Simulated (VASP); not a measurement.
# La2Rh2I (P6_3/mmc) in VASP: notebook

The runs below take La2Rh2I through single point, with PBEsol.

Everything below comes from runs of VASP 6.6.1. Logs are shortened: lines on timing, memory, paths and dates and some standing lists are left out, and cuts for length are marked.

## 1. The cell of the first run

The structure is hexagonal, space group P6_3/mmc (No. 194). The conventional cell has a = 4.336 Å, b = 4.336 Å, c = 17.779 Å, α = 90.00°, β = 90.00°, γ = 120.00°. Within 4.7 Å of I (site symmetry -6m2) lie 6 La at 3.59 Å and 6 I at 4.34 Å and 2 Rh at 4.46 Å. Within 4.1 Å of La (site symmetry 3m) lie 6 Rh at 3.12 to 3.13 Å and 3 I at 3.59 Å and 1 La at 3.75 Å. Within 3.3 Å of Rh (site symmetry 3m) lie 3 Rh at 2.50 Å and 6 La at 3.12 to 3.13 Å.

## 2. Single point, PBEsol

File INCAR:

```
PREC = Accurate
ENCUT = 520
EDIFF = 1E-7
ISMEAR = 0
SIGMA = 0.1
LREAL = F
LASPH = T
NELM = 80
ALGO = Normal
ISIF = 2
LWAVE = F
LCHARG = F
GGA = PS
NBANDS = 70
```

File KPOINTS:

```
regular mesh
0
Gamma
  6 6 1
```

File POSCAR:

```
La2Rh2I
1.0
    4.3362262800      0.0000000000      0.0000000000
   -2.1681131400      3.7552821200      0.0000000000
    0.0000000000      0.0000000000     17.7787444300
I La Rh
2 4 4
Direct
    0.6666666667      0.3333333333      0.7500000000
    0.3333333333      0.6666666667      0.2500000000
    0.0000000000      0.0000000000      0.6053977700
    0.0000000000      0.0000000000      0.3946022300
    0.0000000000      0.0000000000      0.1053977700
    0.0000000000      0.0000000000      0.8946022300
    0.6666666667      0.3333333333      0.0006616800
    0.3333333333      0.6666666667      0.9993383200
    0.3333333333      0.6666666667      0.5006616800
    0.6666666667      0.3333333333      0.4993383200
```

Potentials or basis: VASP PAW PBE potentials, release 64 (I, La, Rh_pv).

Run with:

```bash
cat potpaw_PBE.64/I/POTCAR potpaw_PBE.64/La/POTCAR potpaw_PBE.64/Rh_pv/POTCAR > POTCAR
mpirun -np 1 vasp_std > vasp.out
```

OUTCAR:

```text
PREC = Accurate
   ENCUT = 520
   EDIFF = 1E-7
   ISMEAR = 0
   LREAL = F
   LASPH = T
   NELM = 80
   ISIF = 2
   GGA = PS

 ion  position               nearest neighbor table
   1  0.667  0.333  0.750-   3 3.59   6 3.59   3 3.59   6 3.59   3 3.59   6 3.59
   2  0.333  0.667  0.250-   4 3.59   5 3.59   4 3.59   5 3.59   4 3.59   5 3.59
   3  0.000  0.000  0.605-   9 3.12   9 3.12   9 3.12  10 3.13  10 3.13  10 3.13   1 3.59   1 3.59
                             1 3.59
   4  0.000  0.000  0.395-  10 3.12  10 3.12  10 3.12   9 3.13   9 3.13   9 3.13   2 3.59   2 3.59
                             2 3.59
   5  0.000  0.000  0.105-   7 3.12   7 3.12   7 3.12   8 3.13   8 3.13   8 3.13   2 3.59   2 3.59
                             2 3.59
   6  0.000  0.000  0.895-   8 3.12   8 3.12   8 3.12   7 3.13   7 3.13   7 3.13   1 3.59   1 3.59
                             1 3.59
   7  0.667  0.333  0.001-   8 2.50   8 2.50   8 2.50   5 3.12   5 3.12   5 3.12   6 3.13   6 3.13
                             6 3.13
   8  0.333  0.667  0.999-   7 2.50   7 2.50   7 2.50   6 3.12   6 3.12   6 3.12   5 3.13   5 3.13
                             5 3.13
   9  0.333  0.667  0.501-  10 2.50  10 2.50  10 2.50   3 3.12   3 3.12   3 3.12   4 3.13   4 3.13
                             4 3.13
  10  0.667  0.333  0.499-   9 2.50   9 2.50   9 2.50   4 3.12   4 3.12   4 3.12   3 3.13   3 3.13
                             3 3.13

  LATTYP: Found a hexagonal cell.
 ALAT       =     4.3362262800
 C/A-ratio  =     4.1000499702

  Lattice vectors:

 A1 = (   4.3362262800,   0.0000000000,   0.0000000000)
 A2 = (  -2.1681131400,   3.7552821200,   0.0000000000)
 A3 = (   0.0000000000,   0.0000000000,  17.7787444300)

Analysis of symmetry for initial positions (statically):
=====================================================================
 Subroutine PRICEL returns:
 Original cell was already a primitive cell.

 Routine SETGRP: Setting up the symmetry group for a
 hexagonal supercell.

 Subroutine GETGRP returns: Found 24 space group operations
 (whereof 12 operations were pure point group operations)
 out of a pool of 24 trial point group operations.

The static configuration has the point symmetry D_3d.
 The point group associated with its full space group is D_6h.

Analysis of symmetry for dynamics (positions and initial velocities):
=====================================================================
 Subroutine PRICEL returns:
 Original cell was already a primitive cell.

 Routine SETGRP: Setting up the symmetry group for a
 hexagonal supercell.

 Subroutine GETGRP returns: Found 24 space group operations
 (whereof 12 operations were pure point group operations)
 out of a pool of 24 trial point group operations.

The dynamic configuration has the point symmetry D_3d.
 The point group associated with its full space group is D_6h.

 Subroutine INISYM returns: Found 24 space group operations
 (whereof 12 operations are pure point group operations),
 and found     1 'primitive' translations

----------------------------------------------------------------------------------------

                                     Primitive cell

  volume of cell :     289.5047

  direct lattice vectors                    reciprocal lattice vectors
     4.336226280  0.000000000  0.000000000     0.230615271  0.133145789  0.000000000
    -2.168113140  3.755282120  0.000000000     0.000000000  0.266291578  0.000000000
     0.000000000  0.000000000 17.778744430     0.000000000  0.000000000  0.056246942

  length of vectors
     4.336226280  4.336226284 17.778744430     0.266291578  0.266291578  0.056246942

  position of ions in fractional coordinates (direct lattice)
     0.666666667  0.333333333  0.750000000
     0.333333333  0.666666667  0.250000000
     0.000000000  0.000000000  0.605397770
     0.000000000  0.000000000  0.394602230
     0.000000000  0.000000000  0.105397770
     0.000000000  0.000000000  0.894602230
     0.666666667  0.333333333  0.000661680
     0.333333333  0.666666667  0.999338320
     0.333333333  0.666666667  0.500661680
     0.666666667  0.333333333  0.499338320

  ion indices of the primitive-cell ions
   primitive index   ion index
                 1           1
                 2           2
                 3           3
                 4           4
                 5           5
                 6           6
                 7           7
                 8           8
                 9           9
                10          10

----------------------------------------------------------------------------------------

 KPOINTS: regular mesh

Automatic generation of k-mesh.
 Grid dimensions read from file:
 generate k-points for:    6    6    1

 Generating k-lattice:

  Cartesian coordinates                     Fractional coordinates (reciprocal lattice)
     0.038435879  0.022190965  0.000000000     0.166666667  0.000000000  0.000000000
     0.000000000  0.044381930  0.000000000     0.000000000  0.166666667  0.000000000
     0.000000000  0.000000000  0.056246942     0.000000000  0.000000000  1.000000000

  Length of vectors
     0.044381930  0.044381930  0.056246942

  Shift w.r.t. Gamma in fractional coordinates (k-lattice)
     0.000000000  0.000000000  0.000000000

 Subroutine IBZKPT returns following result:
 ===========================================

 Found      7 irreducible k-points:

 Following reciprocal coordinates:
            Coordinates               Weight
  0.000000  0.000000  0.000000      1.000000
  0.166667  0.000000  0.000000      6.000000
  0.333333  0.000000  0.000000      6.000000
  0.500000 -0.000000  0.000000      3.000000
  0.166667  0.166667  0.000000      6.000000
  0.333333  0.166667  0.000000     12.000000
  0.333333  0.333333  0.000000      2.000000
   k-points           NKPTS =      7   k-points in BZ     NKDIM =      7   number of bands    NBANDS=     70
   number of dos      NEDOS =    301   number of ions     NIONS =     10
   total plane-waves  NPLWV = 143360
   dimension x,y,z NGX =    32 NGY =   32 NGZ =  140
   dimension x,y,z NGXF=    64 NGYF=   64 NGZF=  280
   ions per type =               2   4   4
   NGX,Y,Z   is equivalent  to a cutoff of  12.27, 12.27, 13.09 a.u.
   NGXF,Y,Z  is equivalent  to a cutoff of  24.54, 24.54, 26.18 a.u.
 SYSTEM =  unknown system
   PREC   = accura    normal or accurate (medium, high low for compatibility)
   ISTART =      0    job   : 0-new  1-cont  2-samecut
   ICHARG =      2    charge: 1-file 2-atom 10-const
   ISPIN  =      1    spin polarized calculation?
   LNONCOLLINEAR =      F non collinear calculations
   LSORBIT =      F    spin-orbit coupling
   LASPH  =      T    aspherical Exc in radial PAW
   ENCUT  =  520.0 eV  38.22 Ry    6.18 a.u.   8.06  8.06 33.06*2*pi/ulx,y,z
   NELM   =     80;   NELMIN=  2; NELMDL= -5     # of ELM steps
   EDIFF  = 0.1E-06   stopping-criterion for ELM
   LREAL  =      F    real-space projection
   EDIFFG = 0.1E-05   stopping-criterion for IOM
   NSW    =      0    number of steps for IOM
   IBRION =     -1    ionic relax: 0-MD 1-quasi-New 2-CG
   NFREE  =      0    steps in history (QN), initial steepest desc. (CG)
   ISIF   =      2    stress and relaxation
   ISYM   =      2    0-nonsym 1-usesym 2-fastsym
   POTIM  = 0.5000    time-step for ionic-motion
   TEBEG  =    0.0;   TEEND  =   0.0 temperature during run
   PSTRESS=    0.0 pullay stress
   NELECT =     118.0000    total number of electrons
   NUPDOWN=      -1.0000    fix difference up-down
   EMIN   =  10.00;   EMAX   =-10.00  energy-range for DOS
   EFERMI =   0.00;   METHOD = LEGACY
   ISMEAR =     0;   SIGMA  =   0.10  broadening in eV -4-tet -1-fermi 0-gaus
   EFERMI_NEDOS =   21; number of points for ismear=-14 and -15
   IALGO  =     38    algorithm
   IMIX   =      4    mixing-type and parameters
     AMIX     =   0.40;   BMIX     =  1.00
     AMIX_MAG =   1.60;   BMIX_MAG =  1.00
  volume/ion in A,a.u.               =      28.95       195.37
  Fermi-wavevector in a.u.,A,eV,Ry     =   1.213809  2.293766 20.045898  1.473332
  Thomas-Fermi vector in A             =   2.349249
   LORBIT       =      0    0 simple, 1 ext, 2 COOP (PROOUT), +10 PAW based schemes
   GGA     = PS    functional components
   LHFCALC =     F    Hartree Fock is set to
   AEXX    =    0.0000 exact exchange contribution
   IVDW    =     0    specifies the selected vdW correction
   LEPSILON=     F    determine dielectric tensor
   LRPA    =     F    only Hartree local field effects (RPA)
 non-spin polarized calculation
 Gauss-broadening in eV      SIGMA  =   0.10
  energy-cutoff  :      520.00
  volume of cell :      289.50
 maximum number of plane-waves:      7820
   NGX = 17   NGY = 17   NGZ = 67

 number of electron     118.0000016 magnetization

 Free energy of the ion-electron system (eV)
  ---------------------------------------------------
  ext. energy  EPLUGINS =         0.00000000
  ---------------------------------------------------
  free energy    TOTEN  =       -66.24167067 eV

  energy without entropy =      -66.20182014  energy(sigma->0) =      -66.22174540

 E-fermi :   7.9044     XC(G=0): -10.0802

 val. band max:        7.8967989359   @ k =   0.1667   0.1667   0.0000
 cond. band min:       7.9550896162   @ k =   0.3333   0.1667   0.0000
 fundamental gap:      0.0582906802
 Fermi energy:         7.9044346349

 k-point     1 :       0.0000    0.0000    0.0000
  band No.  band energies     occupation
      1     -38.6935      2.00000
      2     -38.6935      2.00000
      3     -38.6935      2.00000
      4     -38.6935      2.00000
      5     -38.1761      2.00000
      6     -38.1761      2.00000
[... 62 lines left out ...]
     69       9.3561      0.00000
     70       9.3669      0.00000
[... 436 lines left out ...]
     69       9.3936      0.00000
     70       9.4585      0.00000

------------------------ aborting loop because EDIFF is reached ----------------------------------------

  FORCE on cell =-STRESS in cart. coord.  units (eV):
  Direction    XX          YY          ZZ          XY          YZ          ZX
  --------------------------------------------------------------------------------------
  -------------------------------------------------------------------------------------
  Total       -6.2568192     -6.2568193     -5.4565315      0.0000000     -0.0000000     -0.0000000
  in kB      -34.6265001    -34.6265002    -30.1975465      0.0000000     -0.0000000     -0.0000000
  external PRESSURE =     -33.1501823 kB  Pullay stress =       0.0000000 kB

 VOLUME and BASIS-vectors are now :
 -----------------------------------------------------------------------------
  energy-cutoff  :      520.00
  volume of cell :      289.50
      direct lattice vectors                 reciprocal lattice vectors
     4.336226280  0.000000000  0.000000000     0.230615271  0.133145789  0.000000000
    -2.168113140  3.755282120  0.000000000     0.000000000  0.266291578  0.000000000
     0.000000000  0.000000000 17.778744430     0.000000000  0.000000000  0.056246942

 POSITION                                       TOTAL-FORCE (eV/Angst)
 -----------------------------------------------------------------------------------
      2.16811      1.25176     13.33406         0.000000     -0.000000      0.000000
     -0.00000      2.50352      4.44469         0.000000      0.000000      0.000000
      0.00000      0.00000     10.76321         0.000000      0.000000     -0.189542
      0.00000      0.00000      7.01553        -0.000000     -0.000000      0.189542
      0.00000      0.00000      1.87384        -0.000000     -0.000000     -0.189542
      0.00000      0.00000     15.90490         0.000000      0.000000      0.189542
      2.16811      1.25176      0.01176        -0.000000     -0.000000     -0.052095
     -0.00000      2.50352     17.76698         0.000000      0.000000      0.052095
     -0.00000      2.50352      8.90114         0.000000      0.000000     -0.052095
      2.16811      1.25176      8.87761        -0.000000     -0.000000      0.052095
 -----------------------------------------------------------------------------------
    total drift:                               -0.000000      0.000000     -0.000000

  FREE ENERGIE OF THE ION-ELECTRON SYSTEM (eV)
  ---------------------------------------------------
  free  energy   TOTEN  =       -66.2416706655 eV

  energy  without entropy=      -66.2018201395  energy(sigma->0) =      -66.22174540
```

Wall time 6.5 min (1 thread of Intel Xeon Platinum 8275CL at 3.00GHz (Skylake/Cascade Lake), shared host); peak memory 0.45 GiB.

Results:

```
Free energy            : -66.2417 eV
Pressure               : -3.3 GPa
Largest force          : 0.190 eV/Å
Band gap on the k mesh : zero (bands 59 and 60 overlap by 0.88 eV)
```

Forces in eV/Å, atoms in the order of the input:
```
I    0.000  0.000  0.000
I    0.000  0.000  0.000
La   0.000  0.000 -0.190
La   0.000  0.000  0.190
La   0.000  0.000 -0.190
La   0.000  0.000  0.190
Rh   0.000  0.000 -0.052
Rh   0.000  0.000  0.052
Rh   0.000  0.000 -0.052
Rh   0.000  0.000  0.052
```

Caveat: the cell stands under tension; the PAW data sets were made with another functional, which shifts forces and pressure a little; spin-orbit coupling is left out, which moves the levels of the heavy elements.

## 3. Single point, PBEsol

This run uses another cell than the first one, of 27.39 Å³/atom.

File INCAR:

```
SYSTEM = La2Rh2I
ALGO = Normal ; EDIFF = 1E-6
ENCUT = 520 ; GGA = PS
ISIF = 2 ; ISMEAR = 0
LASPH = .True. ; LCHARG = .True.
LELF = .True. ; LREAL = .False.
LVHAR = .True. ; LWAVE = .False.
NBANDS = 70 ; NELM = 100
PREC = Accurate ; SIGMA = 0.05
```

File KPOINTS:

```
k-points
0
Gamma
  9 9 2
  0 0 0
```

File POSCAR:

```
La2Rh2I
1.0
    4.2769027628      0.0000000000      0.0000000000
   -2.1384513814      3.7039064421      0.0000000000
    0.0000000000      0.0000000000     17.2900777080
I La Rh
2 4 4
Direct
    0.6666666667      0.3333333333      0.7500000000
    0.3333333333      0.6666666667      0.2500000000
    0.0000000000      0.0000000000      0.6073595329
    0.0000000000      0.0000000000      0.3926404671
    0.0000000000      0.0000000000      0.1073595329
    0.0000000000      0.0000000000      0.8926404671
    0.6666666667      0.3333333333      0.0004798519
    0.3333333333      0.6666666667      0.9995201481
    0.3333333333      0.6666666667      0.5004798519
    0.6666666667      0.3333333333      0.4995201481
```

Potentials or basis: VASP PAW PBE potentials, release 64 (I, La, Rh_pv).

Run with:

```bash
cat potpaw_PBE.64/I/POTCAR potpaw_PBE.64/La/POTCAR potpaw_PBE.64/Rh_pv/POTCAR > POTCAR
mpirun -np 1 vasp_std > vasp.out
```

Wall time 21 min (1 thread of Intel Xeon Platinum 8275CL at 3.00GHz (Skylake/Cascade Lake), shared host); peak memory 0.63 GiB.

The run converged. Its results:

```
Free energy            : -66.3830 eV
Pressure               : -0.1 GPa
Largest force          : 0.003 eV/Å
Band gap on the k mesh : zero (bands 59 and 60 overlap by 1.53 eV)
```

Forces on the atoms (eV/Å):
```
I    0.000  0.000  0.000
I    0.000  0.000  0.000
La   0.000  0.000 -0.003
La   0.000  0.000  0.003
La   0.000  0.000 -0.003
La   0.000  0.000  0.003
Rh   0.000  0.000  0.001
Rh   0.000  0.000 -0.001
Rh   0.000  0.000  0.001
Rh   0.000  0.000 -0.001
```

Levels at points of the mesh, in eV from the Fermi level:
| k point | band 57 | band 58 | band 59 | band 60 | band 61 | band 62 | band 63 | band 64 |
| --- | --- | --- | --- | --- | --- | --- | --- | --- |
| (0.00, 0.00, 0.00) | -1.15 | -1.13 | -1.13 | -0.60 | 0.58 | 0.85 | 0.85 | 1.00 |
| (0.00, 0.00, 0.50) | -1.14 | -1.14 | -1.08 | -1.08 | 0.77 | 0.77 | 0.96 | 0.96 |

Caveat: the PAW data sets were made with another functional, which shifts forces and pressure a little; spin-orbit coupling is left out, which moves the levels of the heavy elements.

The gap in the log of VASP goes by the Fermi energy; the results here count the filled bands.